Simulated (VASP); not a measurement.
# RbLuO2 (R-3m) in VASP: notebook

The runs below take RbLuO2 through single point, with PBEsol.

Program: VASP 6.6.1. These are calculated values, not measurements. Logs are shortened: lines on timing, memory, paths and dates and some standing lists are left out, and cuts for length are marked.

### Step 1. The cell of the first run

Symmetry: R-3m, No. 166, trigonal system. Conventional cell: a = 3.400 Å, b = 3.400 Å, c = 19.341 Å, α = 90.00°, β = 90.00°, γ = 120.00°. Within 3.8 Å of Rb (site symmetry -3m) lie 6 O at 2.90 Å and 6 Rb at 3.40 Å and 6 Lu at 3.77 Å. Within 3.0 Å of Lu (site symmetry -3m) lie 6 O at 2.25 Å. Within 3.0 Å of O (site symmetry 3m) lie 3 Lu at 2.25 Å and 3 Rb at 2.90 Å and 3 O at 2.93 Å.

### Step 2. Single point, PBEsol (zz strain of +1 %)

Contents of INCAR:

```
SYSTEM = RbLuO2
  ALGO = Normal
  EDIFF = 1E-7
  ENCUT = 520
  GGA = PS
  ISIF = 2
  ISMEAR = -1
  LASPH = .TRUE.
  LCHARG = .FALSE.
  LREAL = .FALSE.
  LWAVE = .FALSE.
  NBANDS = 31
  NELM = 80
  PREC = Accurate
  SIGMA = 0.03
```

Contents of KPOINTS:

```
k-points
0
G
  10 10 10
  0 0 0
```

Contents of POSCAR:

```
RbLuO2
1.0
    1.7000007853      0.9814959110      6.4471633000
   -1.7000007853      0.9814959110      6.4471633000
    0.0000000000     -1.9629918220      6.4471633000
Rb Lu O
1 1 2
Direct
    0.0000000000      0.0000000000      0.0000000000
    0.5000000000      0.5000000000      0.5000000000
    0.2230000000      0.2230000000      0.2230000000
    0.7770000000      0.7770000000      0.7770000000
```

Potentials or basis: VASP PAW PBE potentials, release 64 (Rb_sv, Lu, O).

Run with:

```
$ cat potpaw_PBE.64/Rb_sv/POTCAR potpaw_PBE.64/Lu/POTCAR potpaw_PBE.64/O/POTCAR > POTCAR
$ mpirun -np 1 vasp_std > vasp.out
```

OUTCAR:

```text
SYSTEM = RbLuO2
   EDIFF = 1E-7
   ENCUT = 520
   GGA = PS
   ISIF = 2
   ISMEAR = -1
   LASPH = .TRUE.
   LREAL = .FALSE.
   NELM = 80
   PREC = Accurate

 ion  position               nearest neighbor table
   1  0.000  0.000  0.000-   4 2.90   3 2.90   4 2.90   4 2.90   3 2.90   3 2.90   2 3.77   2 3.77
                             2 3.77   2 3.77   2 3.77   2 3.77
   2  0.500  0.500  0.500-   3 2.25   4 2.25   3 2.25   3 2.25   4 2.25   4 2.25   1 3.77   1 3.77
                             1 3.77   1 3.77   1 3.77   1 3.77
   3  0.223  0.223  0.223-   2 2.25   2 2.25   2 2.25   1 2.90   1 2.90   1 2.90
   4  0.777  0.777  0.777-   2 2.25   2 2.25   2 2.25   1 2.90   1 2.90   1 2.90

  LATTYP: Found a trigonal (rhomboedric) cell.
 ALAT       =     6.7393806474
 COS(alpha) =     0.8727410702

  Lattice vectors:

 A1 = (   1.7000007853,   0.9814959110,   6.4471633000)
 A2 = (  -1.7000007853,   0.9814959110,   6.4471633000)
 A3 = (   0.0000000000,  -1.9629918220,   6.4471633000)

Analysis of symmetry for initial positions (statically):
=====================================================================
 Subroutine PRICEL returns:
 Original cell was already a primitive cell.

 Routine SETGRP: Setting up the symmetry group for a
 trigonal (rhombohedral) supercell.

 Subroutine GETGRP returns: Found 12 space group operations
 (whereof 12 operations were pure point group operations)
 out of a pool of 12 trial point group operations.

The static configuration has the point symmetry D_3d.

Analysis of symmetry for dynamics (positions and initial velocities):
=====================================================================
 Subroutine PRICEL returns:
 Original cell was already a primitive cell.

 Routine SETGRP: Setting up the symmetry group for a
 trigonal (rhombohedral) supercell.

 Subroutine GETGRP returns: Found 12 space group operations
 (whereof 12 operations were pure point group operations)
 out of a pool of 12 trial point group operations.

The dynamic configuration has the point symmetry D_3d.

 Subroutine INISYM returns: Found 12 space group operations
 (whereof 12 operations are pure point group operations),
 and found     1 'primitive' translations

----------------------------------------------------------------------------------------

                                     Primitive cell

  volume of cell :      64.5442

  direct lattice vectors                    reciprocal lattice vectors
     1.700000785  0.981495911  6.447163300     0.294117511  0.169808824  0.051702325
    -1.700000785  0.981495911  6.447163300    -0.294117511  0.169808824  0.051702325
     0.000000000 -1.962991822  6.447163300     0.000000000 -0.339617649  0.051702325

  length of vectors
     6.739380647  6.739380647  6.739380647     0.343530607  0.343530607  0.343530607

  position of ions in fractional coordinates (direct lattice)
     0.000000000  0.000000000  0.000000000
     0.500000000  0.500000000  0.500000000
     0.223000000  0.223000000  0.223000000
     0.777000000  0.777000000  0.777000000

  ion indices of the primitive-cell ions
   primitive index   ion index
                 1           1
                 2           2
                 3           3
                 4           4

----------------------------------------------------------------------------------------

 KPOINTS: k-points

Automatic generation of k-mesh.
 Grid dimensions read from file:
 generate k-points for:   10   10   10

 Generating k-lattice:

  Cartesian coordinates                     Fractional coordinates (reciprocal lattice)
     0.029411751  0.016980882  0.005170233     0.100000000 -0.000000000  0.000000000
    -0.029411751  0.016980882  0.005170233    -0.000000000  0.100000000  0.000000000
     0.000000000 -0.033961765  0.005170233     0.000000000  0.000000000  0.100000000

  Length of vectors
     0.034353061  0.034353061  0.034353061

  Shift w.r.t. Gamma in fractional coordinates (k-lattice)
     0.000000000  0.000000000  0.000000000

 Subroutine IBZKPT returns following result:
 ===========================================

 Found    116 irreducible k-points:

 Following reciprocal coordinates:
            Coordinates               Weight
  0.000000  0.000000  0.000000      1.000000
  0.100000 -0.000000  0.000000      6.000000
  0.200000 -0.000000  0.000000      6.000000
  0.300000  0.000000  0.000000      6.000000
  0.400000  0.000000  0.000000      6.000000
  0.500000  0.000000  0.000000      3.000000
[... 16 lines left out ...]
  0.300000  0.300000  0.000000      6.000000
  0.400000  0.300000 -0.000000     12.000000
 [... further k-points ...]
   k-points           NKPTS =    116   k-points in BZ     NKDIM =    116   number of bands    NBANDS=     31
   number of dos      NEDOS =    301   number of ions     NIONS =      4
   total plane-waves  NPLWV = 125000
   dimension x,y,z NGX =    50 NGY =   50 NGZ =   50
   dimension x,y,z NGXF=   100 NGYF=  100 NGZF=  100
   ions per type =               1   1   2
   NGX,Y,Z   is equivalent  to a cutoff of  12.33, 12.33, 12.33 a.u.
   NGXF,Y,Z  is equivalent  to a cutoff of  24.67, 24.67, 24.67 a.u.
 SYSTEM =  RbLuO2
   PREC   = accura    normal or accurate (medium, high low for compatibility)
   ISTART =      0    job   : 0-new  1-cont  2-samecut
   ICHARG =      2    charge: 1-file 2-atom 10-const
   ISPIN  =      1    spin polarized calculation?
   LNONCOLLINEAR =      F non collinear calculations
   LSORBIT =      F    spin-orbit coupling
   LASPH  =      T    aspherical Exc in radial PAW
   ENCUT  =  520.0 eV  38.22 Ry    6.18 a.u.  12.53 12.53 12.53*2*pi/ulx,y,z
   NELM   =     80;   NELMIN=  2; NELMDL= -5     # of ELM steps
   EDIFF  = 0.1E-06   stopping-criterion for ELM
   LREAL  =      F    real-space projection
   EDIFFG = 0.1E-05   stopping-criterion for IOM
   NSW    =      0    number of steps for IOM
   IBRION =     -1    ionic relax: 0-MD 1-quasi-New 2-CG
   NFREE  =      0    steps in history (QN), initial steepest desc. (CG)
   ISIF   =      2    stress and relaxation
   ISYM   =      2    0-nonsym 1-usesym 2-fastsym
   POTIM  = 0.5000    time-step for ionic-motion
   TEBEG  =    0.0;   TEEND  =   0.0 temperature during run
   PSTRESS=    0.0 pullay stress
   NELECT =      46.0000    total number of electrons
   NUPDOWN=      -1.0000    fix difference up-down
   EMIN   =  10.00;   EMAX   =-10.00  energy-range for DOS
   EFERMI =   0.00;   METHOD = LEGACY
   ISMEAR =    -1;   SIGMA  =   0.03  broadening in eV -4-tet -1-fermi 0-gaus
   EFERMI_NEDOS =   21; number of points for ismear=-14 and -15
   IALGO  =     38    algorithm
   IMIX   =      4    mixing-type and parameters
     AMIX     =   0.40;   BMIX     =  1.00
     AMIX_MAG =   1.60;   BMIX_MAG =  1.00
  volume/ion in A,a.u.               =      16.14       108.89
  Fermi-wavevector in a.u.,A,eV,Ry     =   1.462317  2.763379 29.094313  2.138372
  Thomas-Fermi vector in A             =   2.578545
   LORBIT       =      0    0 simple, 1 ext, 2 COOP (PROOUT), +10 PAW based schemes
   GGA     = PS    functional components
   LHFCALC =     F    Hartree Fock is set to
   AEXX    =    0.0000 exact exchange contribution
   IVDW    =     0    specifies the selected vdW correction
   LEPSILON=     F    determine dielectric tensor
   LRPA    =     F    only Hartree local field effects (RPA)
 non-spin polarized calculation
  energy-cutoff  :      520.00
  volume of cell :       64.54
 maximum number of plane-waves:      1756
   NGX = 25   NGY = 25   NGZ = 25

 number of electron      46.0000007 magnetization

 Free energy of the ion-electron system (eV)
  ---------------------------------------------------
  ext. energy  EPLUGINS =         0.00000000
  ---------------------------------------------------
  free energy    TOTEN  =       -27.33156077 eV

  energy without entropy =      -27.33156077  energy(sigma->0) =      -27.33156077

 E-fermi :   2.2091     XC(G=0): -10.7948

 val. band max:        1.4470733659   @ k =   0.0000   0.0000   0.0000
 cond. band min:       4.5668807769   @ k =   0.5000   0.5000   0.0000
 fundamental gap:      3.1198074110
 Fermi energy:         2.2091477603

 k-point     1 :       0.0000    0.0000    0.0000
  band No.  band energies     occupation
      1     -51.7297      2.00000
      2     -24.8072      2.00000
      3     -22.8498      2.00000
      4     -22.2445      2.00000
      5     -22.2445      2.00000
      6     -14.9035      2.00000
[... 23 lines left out ...]
     30       9.5964      0.00000
     31       9.6828      0.00000

 k-point     2 :       0.1000   -0.0000    0.0000
  band No.  band energies     occupation
      1     -51.7268      2.00000
      2     -24.7776      2.00000
      3     -22.8292      2.00000
      4     -22.3294      2.00000
      5     -22.2578      2.00000
      6     -14.7899      2.00000
[... 23 lines left out ...]
     30       9.8874      0.00000
     31      10.2609      0.00000

 k-point     3 :       0.2000   -0.0000    0.0000
  band No.  band energies     occupation
      1     -51.7193      2.00000
      2     -24.6987      2.00000
      3     -22.7765      2.00000
      4     -22.5387      2.00000
      5     -22.2926      2.00000
      6     -14.5186      2.00000
[... 23 lines left out ...]
     30       9.9672      0.00000
     31      10.7529      0.00000

 k-point     4 :       0.3000    0.0000    0.0000
  band No.  band energies     occupation
      1     -51.7099      2.00000
      2     -24.5982      2.00000
      3     -22.8036      2.00000
      4     -22.6845      2.00000
      5     -22.3351      2.00000
      6     -14.3800      2.00000
[... 635 lines left out ...]
     30       9.7425      0.00000
     31      12.0616      0.00000

 k-point    23 :       0.3000    0.3000    0.0000
  band No.  band energies     occupation
      1     -51.7099      2.00000
      2     -24.5981      2.00000
      3     -22.8024      2.00000
      4     -22.6859      2.00000
      5     -22.3351      2.00000
      6     -14.4007      2.00000
[... 23 lines left out ...]
     30      10.0659      0.00000
     31      11.5914      0.00000

 k-point    24 :       0.4000    0.3000   -0.0000
  band No.  band energies     occupation
      1     -51.7047      2.00000
      2     -24.5399      2.00000
      3     -22.8875      2.00000
      4     -22.6589      2.00000
      5     -22.3962      2.00000
      6     -14.3528      2.00000
[... 23 lines left out ...]
     30      10.3157      0.00000
     31      11.7342      0.00000

 [... further k-points ...]

------------------------ aborting loop because EDIFF is reached ----------------------------------------

  FORCE on cell =-STRESS in cart. coord.  units (eV):
  Direction    XX          YY          ZZ          XY          YZ          ZX
  --------------------------------------------------------------------------------------
  -------------------------------------------------------------------------------------
  Total        0.2311817      0.2311817      0.3343109      0.0000000      0.0000000      0.0000000
  in kB        5.7386080      5.7386080      8.2985760      0.0000000      0.0000000      0.0000000
  external PRESSURE =       6.5919307 kB  Pullay stress =       0.0000000 kB

 VOLUME and BASIS-vectors are now :
 -----------------------------------------------------------------------------
  energy-cutoff  :      520.00
  volume of cell :       64.54
      direct lattice vectors                 reciprocal lattice vectors
     1.700000785  0.981495911  6.447163300     0.294117511  0.169808824  0.051702325
    -1.700000785  0.981495911  6.447163300    -0.294117511  0.169808824  0.051702325
     0.000000000 -1.962991822  6.447163300     0.000000000 -0.339617649  0.051702325

 POSITION                                       TOTAL-FORCE (eV/Angst)
 -----------------------------------------------------------------------------------
      0.00000      0.00000      0.00000         0.000000     -0.000000     -0.000000
      0.00000      0.00000      9.67074         0.000000      0.000000     -0.000000
      0.00000      0.00000      4.31315         0.000000     -0.000000      0.511595
      0.00000      0.00000     15.02834         0.000000      0.000000     -0.511595
 -----------------------------------------------------------------------------------
    total drift:                                0.000000      0.000000      0.000000

  FREE ENERGIE OF THE ION-ELECTRON SYSTEM (eV)
  ---------------------------------------------------
  free  energy   TOTEN  =       -27.3315607666 eV

  energy  without entropy=      -27.3315607666  energy(sigma->0) =      -27.33156077
```

Wall time 6.3 min (1 thread of Intel Xeon 6975P-C (Granite Rapids), shared host); peak memory 0.52 GiB.

What came out:

* Free energy: -27.3316 eV
* Pressure: 0.7 GPa
* Largest force: 0.512 eV/Å
* Band gap on the k mesh: 3.12 eV (least direct gap 3.19 eV)

Forces on the atoms (eV/Å):
```
Rb   0.000  0.000  0.000
Lu   0.000  0.000  0.000
O    0.000  0.000  0.512
O    0.000  0.000 -0.512
```

Caveat: the cell differs from its parent crystal (zz strain of +1 %); the PAW data sets were made with another functional, which shifts forces and pressure a little; spin-orbit coupling is left out, which moves the levels of the heavy elements.

### Step 3. Single point, PBEsol (16.30 Å³/atom)

This run uses another cell than the first one, of 16.30 Å³/atom.

Contents of INCAR:

```
SYSTEM = RbLuO2
PREC     = Accurate       ! precision mode
ENCUT    = 520            ! plane-wave cutoff, eV
EDIFF    = 1E-7           ! SCF threshold, eV
ISMEAR   = -1             ! smearing method
SIGMA    = 0.03           ! smearing width, eV
LREAL    = .FALSE.        ! projectors in reciprocal space
LASPH    = .TRUE.         ! aspherical terms in the spheres
NELM     = 60             ! most SCF steps
ALGO     = Normal         ! electronic algorithm
ISIF     = 2              ! what is computed and relaxed
LWAVE    = .FALSE.        ! write WAVECAR
LCHARG   = .TRUE.         ! write CHGCAR
GGA      = PS             ! functional
LELF     = .TRUE.         ! ELF
LVHAR    = .TRUE.       
NBANDS   = 31             ! bands
```

Contents of KPOINTS:

```
regular mesh
0
G
  10 10 10
  0 0 0
```

Contents of POSCAR:

```
RbLuO2
1.0
    1.7112593968      0.9879960734      6.4256049406
   -1.7112593968      0.9879960734      6.4256049406
    0.0000000000     -1.9759921467      6.4256049406
Rb Lu O
1 1 2
Direct
    0.0000000000      0.0000000000      0.0000000000
    0.5000000000      0.5000000000      0.5000000000
    0.2230000000      0.2230000000      0.2230000000
    0.7770000000      0.7770000000      0.7770000000
```

Potentials or basis: VASP PAW PBE potentials, release 64 (Rb_sv, Lu, O).

Run with:

```
$ cat potpaw_PBE.64/Rb_sv/POTCAR potpaw_PBE.64/Lu/POTCAR potpaw_PBE.64/O/POTCAR > POTCAR
$ mpirun -np 1 vasp_std > vasp.out
```

Run time: 5.5 min. Hardware: 1 thread of Intel Xeon 6975P-C (Granite Rapids), shared host; peak memory 0.54 GiB.

It converged, with:

- Free energy: -27.3295 eV
- Pressure: -0.5 GPa
- Largest force: 0.440 eV/Å
- Band gap on the k mesh: 3.16 eV (least direct gap 3.18 eV)

Forces in eV/Å, atoms in the order of the input:
```
Rb   0.000  0.000  0.000
Lu   0.000  0.000  0.000
O    0.000  0.000  0.440
O    0.000  0.000 -0.440
```

Stress tensor (GPa, compression positive):
```
-1.12  0.00  0.00
 0.00 -1.12  0.00
 0.00  0.00  0.72
```

Levels at points of the mesh, in eV from the valence-band top:
```
           k point  band 21  band 22  band 23  band 24  band 25  band 26
(0.00, 0.00, 0.00)    -0.10     0.00     0.00     3.18     4.89     6.16
(0.50, 0.00, 0.00)    -1.27    -0.67    -0.62     4.16     4.82     6.90
(0.50, 0.50, 0.00)    -1.34    -0.51    -0.29     3.16     6.01     6.50
(0.50, 0.50, 0.50)    -0.66    -0.06    -0.06     3.96     5.10     6.41
```

Caveat: the PAW data sets were made with another functional, which shifts forces and pressure a little; spin-orbit coupling is left out, which moves the levels of the heavy elements. A k mesh can miss the band edges.

### Step 4. Single point, PBEsol (zz strain of +2 %)

Contents of INCAR:

```
SYSTEM = RbLuO2
PREC = Accurate ; ENCUT = 520
EDIFF = 1E-7 ; ISMEAR = -1
SIGMA = 0.03 ; LREAL = .FALSE.
LASPH = .TRUE. ; NELM = 80
ALGO = Normal ; ISIF = 2
LWAVE = .FALSE. ; LCHARG = .FALSE.
GGA = PS ; NBANDS = 31
```

Contents of KPOINTS:

```
Automatic mesh
0
G
  10 10 10
  0 0 0
```

Contents of POSCAR:

```
RbLuO2
1.0
    1.7000007853      0.9814959110      6.5109966000
   -1.7000007853      0.9814959110      6.5109966000
    0.0000000000     -1.9629918220      6.5109966000
Rb Lu O
1 1 2
Direct
    0.0000000000      0.0000000000      0.0000000000
    0.5000000000      0.5000000000      0.5000000000
    0.2230000000      0.2230000000      0.2230000000
    0.7770000000      0.7770000000      0.7770000000
```

Run with:

```
$ cat potpaw_PBE.64/Rb_sv/POTCAR potpaw_PBE.64/Lu/POTCAR potpaw_PBE.64/O/POTCAR > POTCAR
$ mpirun -np 1 vasp_std > vasp.out
```

It took 8.2 min on 1 thread of Intel Xeon 6975P-C (Granite Rapids), shared host; peak memory 0.58 GiB.

Results (log left out):

* Free energy: -27.3318 eV
* Pressure: -0.3 GPa
* Largest force: 0.437 eV/Å
* Band gap on the k mesh: 3.12 eV

Forces on the atoms (eV/Å):
```
Rb   0.000  0.000  0.000
Lu   0.000  0.000  0.000
O    0.000  0.000  0.437
O    0.000  0.000 -0.437
```

Stress tensor (GPa, compression positive):
```
 0.05  0.00  0.00
 0.00  0.05  0.00
 0.00  0.00 -0.95
```

Levels at points of the mesh, in eV from the valence-band top:
```csv
k point,band 21,band 22,band 23,band 24,band 25,band 26
"(0.00, 0.00, 0.00)",-0.13,0.00,0.00,3.12,4.82,6.21
"(0.50, 0.00, 0.00)",-1.36,-0.70,-0.60,4.04,4.78,6.75
"(0.50, 0.50, 0.00)",-1.37,-0.50,-0.33,3.12,5.94,6.43
"(0.50, 0.50, 0.50)",-0.68,-0.06,-0.06,3.82,5.13,6.44
```

Caveat: the cell differs from its parent crystal (zz strain of +2 %); the PAW data sets were made with another functional, which shifts forces and pressure a little; spin-orbit coupling is left out, which moves the levels of the heavy elements.

### Step 5. The runs side by side

```csv
cell,gap on the mesh (eV),pressure (GPa),largest force (eV/Å)
"a = 6.739 Å, angles 29.2°, 4 atoms",3.12,0.7,0.51
"a = 6.723 Å, angles 29.5°, 4 atoms",3.16,-0.5,0.44
"a = 6.800 Å, angles 29.0°, 4 atoms",3.12,-0.3,0.44
```

Alike in all rows: task single point; level PBEsol; potentials or basis VASP PAW PBE potentials, release 64 (Rb_sv, Lu, O); no spin polarisation; k mesh 10 × 10 × 10; cutoff (eV) 520; smearing fermi-dirac 0.03 eV.

Caveats: the PAW data sets were made with another functional, which shifts forces and pressure a little; spin-orbit coupling is left out, which moves the levels of the heavy elements.

Total energies depend on the potentials used, so only differences within one code and one set of settings carry meaning.
